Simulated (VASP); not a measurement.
# MgTl (Cmmm) in VASP: a series of runs, part 2 of 3

VASP 6.6.1. Earlier steps stand in the parts before.

## Step 3: Single point, PBEsol (strain +0.0375 x Voigt [0, 0, 0, 1, 0, 0])

The input, INCAR:

```
  PREC = Accurate
  ENCUT = 520
  EDIFF = 1E-6
  ISMEAR = 0
  SIGMA = 0.15
  LREAL = F
  LASPH = T
  NELM = 80
  ALGO = Fast
  ISIF = 2
  LWAVE = F
  LCHARG = T
  GGA = PS
  LELF = T
  LVHAR = T
  NBANDS = 14
```

The input, KPOINTS:

```
Automatic mesh
0
Gamma
  14 14 14
```

The input, POSCAR:

```
MgTl
1.0
    3.6350000000      0.0000000000      0.0000000000
    0.0000000000      3.6350000000      0.0681562500
    0.0000000000      0.0681562500      3.6350000000
Mg Tl
1 1
Direct
    0.0000000000      0.0000000000      0.0000000000
    0.5000000000      0.5000000000      0.5000000000
```

Potentials or basis: VASP PAW PBE potentials, release 64 (Mg, Tl_d).

Run with:

```
$ cat potpaw_PBE.64/Mg/POTCAR potpaw_PBE.64/Tl_d/POTCAR > POTCAR
$ mpirun -np 1 vasp_std > vasp.out
```

OUTCAR:

```text
PREC = Accurate
   ENCUT = 520
   EDIFF = 1E-6
   ISMEAR = 0
   LREAL = F
   LASPH = T
   NELM = 80
   ISIF = 2
   GGA = PS

 ion  position               nearest neighbor table
   1  0.000  0.000  0.000-   2 3.11   2 3.11   2 3.11   2 3.11   2 3.19   2 3.19   2 3.19   2 3.19

   2  0.500  0.500  0.500-   1 3.11   1 3.11   1 3.11   1 3.11   1 3.19   1 3.19   1 3.19   1 3.19

  LATTYP: Found a base centered orthorhombic cell.
 ALAT       =     5.0442788061
 B/A-ratio  =     1.0382165605
 C/A-ratio  =     0.7206183757

  Lattice vectors:

 A1 = (   0.0000000000,  -0.0681562500,  -3.6350000000)
 A2 = (   0.0000000000,   3.6350000000,   0.0681562500)
 A3 = (   3.6350000000,   0.0000000000,   0.0000000000)

Analysis of symmetry for initial positions (statically):
=====================================================================
 Subroutine PRICEL returns:
 Original cell was already a primitive cell.

 Routine SETGRP: Setting up the symmetry group for a
 base centered orthorhombic supercell.

 Subroutine GETGRP returns: Found  8 space group operations
 (whereof  8 operations were pure point group operations)
 out of a pool of  8 trial point group operations.

The static configuration has the point symmetry D_2h.

Analysis of symmetry for dynamics (positions and initial velocities):
=====================================================================
 Subroutine PRICEL returns:
 Original cell was already a primitive cell.

 Routine SETGRP: Setting up the symmetry group for a
 base centered orthorhombic supercell.

 Subroutine GETGRP returns: Found  8 space group operations
 (whereof  8 operations were pure point group operations)
 out of a pool of  8 trial point group operations.

The dynamic configuration has the point symmetry D_2h.

 Subroutine INISYM returns: Found  8 space group operations
 (whereof  8 operations are pure point group operations),
 and found     1 'primitive' translations

----------------------------------------------------------------------------------------

                                     Primitive cell

  volume of cell :      48.0132

  direct lattice vectors                    reciprocal lattice vectors
     3.635000000  0.000000000  0.000000000     0.275103164  0.000000000  0.000000000
     0.000000000  3.635000000  0.068156250     0.000000000  0.275199914 -0.005159998
     0.000000000  0.068156250  3.635000000     0.000000000 -0.005159998  0.275199914

  length of vectors
     3.635000000  3.635638909  3.635638909     0.275103164  0.275248284  0.275248284

  position of ions in fractional coordinates (direct lattice)
     0.000000000  0.000000000  0.000000000
     0.500000000  0.500000000  0.500000000

  ion indices of the primitive-cell ions
   primitive index   ion index
                 1           1
                 2           2

----------------------------------------------------------------------------------------

 KPOINTS: Automatic mesh

Automatic generation of k-mesh.
 Grid dimensions read from file:
 generate k-points for:   14   14   14

 Generating k-lattice:

  Cartesian coordinates                     Fractional coordinates (reciprocal lattice)
     0.019650226  0.000000000  0.000000000     0.071428571  0.000000000  0.000000000
     0.000000000  0.019657137 -0.000368571     0.000000000  0.071428571 -0.000000000
     0.000000000 -0.000368571  0.019657137     0.000000000 -0.000000000  0.071428571
[... 43 lines left out ...]
   dimension x,y,z NGXF=    56 NGYF=   56 NGZF=   56
   ions per type =               1   1
   NGX,Y,Z   is equivalent  to a cutoff of  12.81, 12.80, 12.80 a.u.
   NGXF,Y,Z  is equivalent  to a cutoff of  25.61, 25.61, 25.61 a.u.
 SYSTEM =  unknown system
   PREC   = accura    normal or accurate (medium, high low for compatibility)
   ISTART =      0    job   : 0-new  1-cont  2-samecut
   ICHARG =      2    charge: 1-file 2-atom 10-const
   ISPIN  =      1    spin polarized calculation?
   LNONCOLLINEAR =      F non collinear calculations
   LSORBIT =      F    spin-orbit coupling
   LASPH  =      T    aspherical Exc in radial PAW
   ENCUT  =  520.0 eV  38.22 Ry    6.18 a.u.   6.76  6.76  6.76*2*pi/ulx,y,z
   NELM   =     80;   NELMIN=  2; NELMDL= -5     # of ELM steps
   EDIFF  = 0.1E-05   stopping-criterion for ELM
   LREAL  =      F    real-space projection
   EDIFFG = 0.1E-04   stopping-criterion for IOM
   NSW    =      0    number of steps for IOM
   IBRION =     -1    ionic relax: 0-MD 1-quasi-New 2-CG
   NFREE  =      0    steps in history (QN), initial steepest desc. (CG)
   ISIF   =      2    stress and relaxation
   ISYM   =      2    0-nonsym 1-usesym 2-fastsym
   POTIM  = 0.5000    time-step for ionic-motion
   TEBEG  =    0.0;   TEEND  =   0.0 temperature during run
   PSTRESS=    0.0 pullay stress
   NELECT =      15.0000    total number of electrons
   NUPDOWN=      -1.0000    fix difference up-down
   EMIN   =  10.00;   EMAX   =-10.00  energy-range for DOS
   EFERMI =   0.00;   METHOD = LEGACY
   ISMEAR =     0;   SIGMA  =   0.15  broadening in eV -4-tet -1-fermi 0-gaus
   EFERMI_NEDOS =   21; number of points for ismear=-14 and -15
   IALGO  =     68    algorithm
   IMIX   =      4    mixing-type and parameters
     AMIX     =   0.40;   BMIX     =  1.00
     AMIX_MAG =   1.60;   BMIX_MAG =  1.00
  volume/ion in A,a.u.               =      24.01       162.00
  Fermi-wavevector in a.u.,A,eV,Ry     =   1.110841  2.099184 16.789138  1.233967
  Thomas-Fermi vector in A             =   2.247397
   LORBIT       =      0    0 simple, 1 ext, 2 COOP (PROOUT), +10 PAW based schemes
   GGA     = PS    functional components
   LHFCALC =     F    Hartree Fock is set to
   AEXX    =    0.0000 exact exchange contribution
   IVDW    =     0    specifies the selected vdW correction
   LEPSILON=     F    determine dielectric tensor
   LRPA    =     F    only Hartree local field effects (RPA)
 non-spin polarized calculation
 RMM-DIIS sequential band-by-band and
 Gauss-broadening in eV      SIGMA  =   0.15
  energy-cutoff  :      520.00
  volume of cell :       48.01
 maximum number of plane-waves:      1316
 NGX is ok and might be reduce to    28
   NGX = 13   NGY = 13   NGZ = 13

 number of electron      14.9999994 magnetization

 Free energy of the ion-electron system (eV)
  ---------------------------------------------------
  ext. energy  EPLUGINS =         0.00000000
  ---------------------------------------------------
  free energy    TOTEN  =        -4.52899545 eV

  energy without entropy =       -4.52054312  energy(sigma->0) =       -4.52476929

 E-fermi :   5.4743     XC(G=0):  -9.8438

 val. band max:        5.4673581983   @ k =   0.0714   0.2857   0.2143
 cond. band min:       5.4751547167   @ k =   0.5000   0.4286   0.4286
 fundamental gap:      0.0077965183
 Fermi energy:         5.4742991241

 k-point     1 :       0.0000    0.0000    0.0000
  band No.  band energies     occupation
      1      -6.2811      2.00000
      2      -6.2795      2.00000
      3      -5.9406      2.00000
      4      -5.9285      2.00000
      5      -5.9154      2.00000
      6      -4.1378      2.00000
      7       7.7742      0.00000
      8       7.8870      0.00000
      9       8.0259      0.00000
     10       8.9025      0.00000
     11      10.7381      0.00000
     12      10.7467      0.00000
     13      18.4242      0.00000
     14      19.1922      0.00000
[... 377 lines left out ...]
      1      -6.2077      2.00000
      2      -6.1083      2.00000
      3      -6.0506      2.00000
      4      -5.9779      2.00000
      5      -5.9379      2.00000
      6      -1.7152      2.00000
      7       0.8571      2.00000
      8       7.8310      0.00000
      9       9.6455      0.00000
     10      10.4477      0.00000
     11      12.3801      0.00000
     12      12.7528      0.00000
     13      12.8011      0.00000
     14      15.4102      0.00000

 [... further k-points ...]

------------------------ aborting loop because EDIFF is reached ----------------------------------------

  FORCE on cell =-STRESS in cart. coord.  units (eV):
  Direction    XX          YY          ZZ          XY          YZ          ZX
  --------------------------------------------------------------------------------------
  -------------------------------------------------------------------------------------
  Total       -0.2304069     -0.2073852     -0.2073852      0.0000000     -0.0790926      0.0000000
  in kB       -7.6885676     -6.9203468     -6.9203468      0.0000000     -2.6392825      0.0000000
  external PRESSURE =      -7.1764204 kB  Pullay stress =       0.0000000 kB

 VOLUME and BASIS-vectors are now :
 -----------------------------------------------------------------------------
  energy-cutoff  :      520.00
  volume of cell :       48.01
      direct lattice vectors                 reciprocal lattice vectors
     3.635000000  0.000000000  0.000000000     0.275103164  0.000000000  0.000000000
     0.000000000  3.635000000  0.068156250     0.000000000  0.275199914 -0.005159998
     0.000000000  0.068156250  3.635000000     0.000000000 -0.005159998  0.275199914

 POSITION                                       TOTAL-FORCE (eV/Angst)
 -----------------------------------------------------------------------------------
      0.00000      0.00000      0.00000         0.000000     -0.000000      0.000000
      1.81750      1.85158      1.85158         0.000000      0.000000      0.000000
 -----------------------------------------------------------------------------------
    total drift:                                0.000000      0.000000      0.000000

  FREE ENERGIE OF THE ION-ELECTRON SYSTEM (eV)
  ---------------------------------------------------
  free  energy   TOTEN  =        -4.5289954537 eV

  energy  without entropy=       -4.5205431167  energy(sigma->0) =       -4.52476929
```

stdout:

```text
POSCAR found type information on POSCAR MgTl
 POSCAR found :  2 types and       2 ions
 scaLAPACK will be used
 -----------------------------------------------------------------------------
|                                                                             |
|                                                                             |
|     You enforced a specific xc type in the INCAR file but a different       |
|     I HOPE YOU KNOW WHAT YOU ARE DOING!                                     |
|                                                                             |
 -----------------------------------------------------------------------------

 LDA part: xc-table for (Slater+PW92), standard interpolation
 POSCAR, INCAR and KPOINTS ok, starting setup
 FFT: planning ... GRIDC
 FFT: planning ... GRID_SOFT
 FFT: planning ... GRID
 WAVECAR not read
 entering main loop
```

Wall time 5.8 min (1 thread of Oxide Virtual Turin-like, shared host); peak memory 0.4 GiB.

What came out:

* Free energy: -4.5290 eV
* Pressure: -0.7 GPa
* Band gap on the k mesh: zero (an odd number of electrons rules out a gap without spin polarisation)

Stress tensor (GPa, compression positive):
```
-0.77  0.00  0.00
 0.00 -0.69 -0.26
 0.00 -0.26 -0.69
```

Levels at points of the mesh, in eV from the Fermi level:
```
           k point  band 4  band 5  band 6  band 7  band 8  band 9  band 10  band 11  band 12  band 13
(0.00, 0.00, 0.00)  -11.40  -11.39   -9.61    2.30    2.41    2.55     3.43     5.26     5.27    12.95
(0.50, 0.00, 0.00)  -11.49  -11.39   -7.39   -4.90    4.52    4.79     5.96     6.04     7.05     7.15
(0.00, 0.50, 0.00)  -11.49  -11.39   -7.39   -4.89    4.57    4.65     5.86     6.09     7.09     7.15
(0.50, 0.50, 0.00)  -11.51  -11.21   -5.49   -2.59   -2.59   -0.25     7.10     7.96     8.84     8.93
(0.00, 0.50, 0.50)  -11.51  -11.21   -5.51   -2.73   -2.45   -0.23     7.13     8.25     8.55     8.85
(0.50, 0.50, 0.50)  -11.20  -11.20   -3.69   -0.42   -0.32   -0.15     1.90     2.09     2.21     2.24
```

Caveat: the cell differs from its parent crystal (strain +0.0375 x Voigt [0, 0, 0, 1, 0, 0]); the PAW data sets were made with another functional, which shifts forces and pressure a little; spin-orbit coupling is left out, which moves the levels of the heavy elements.

(Continued in part 3 of 3.)
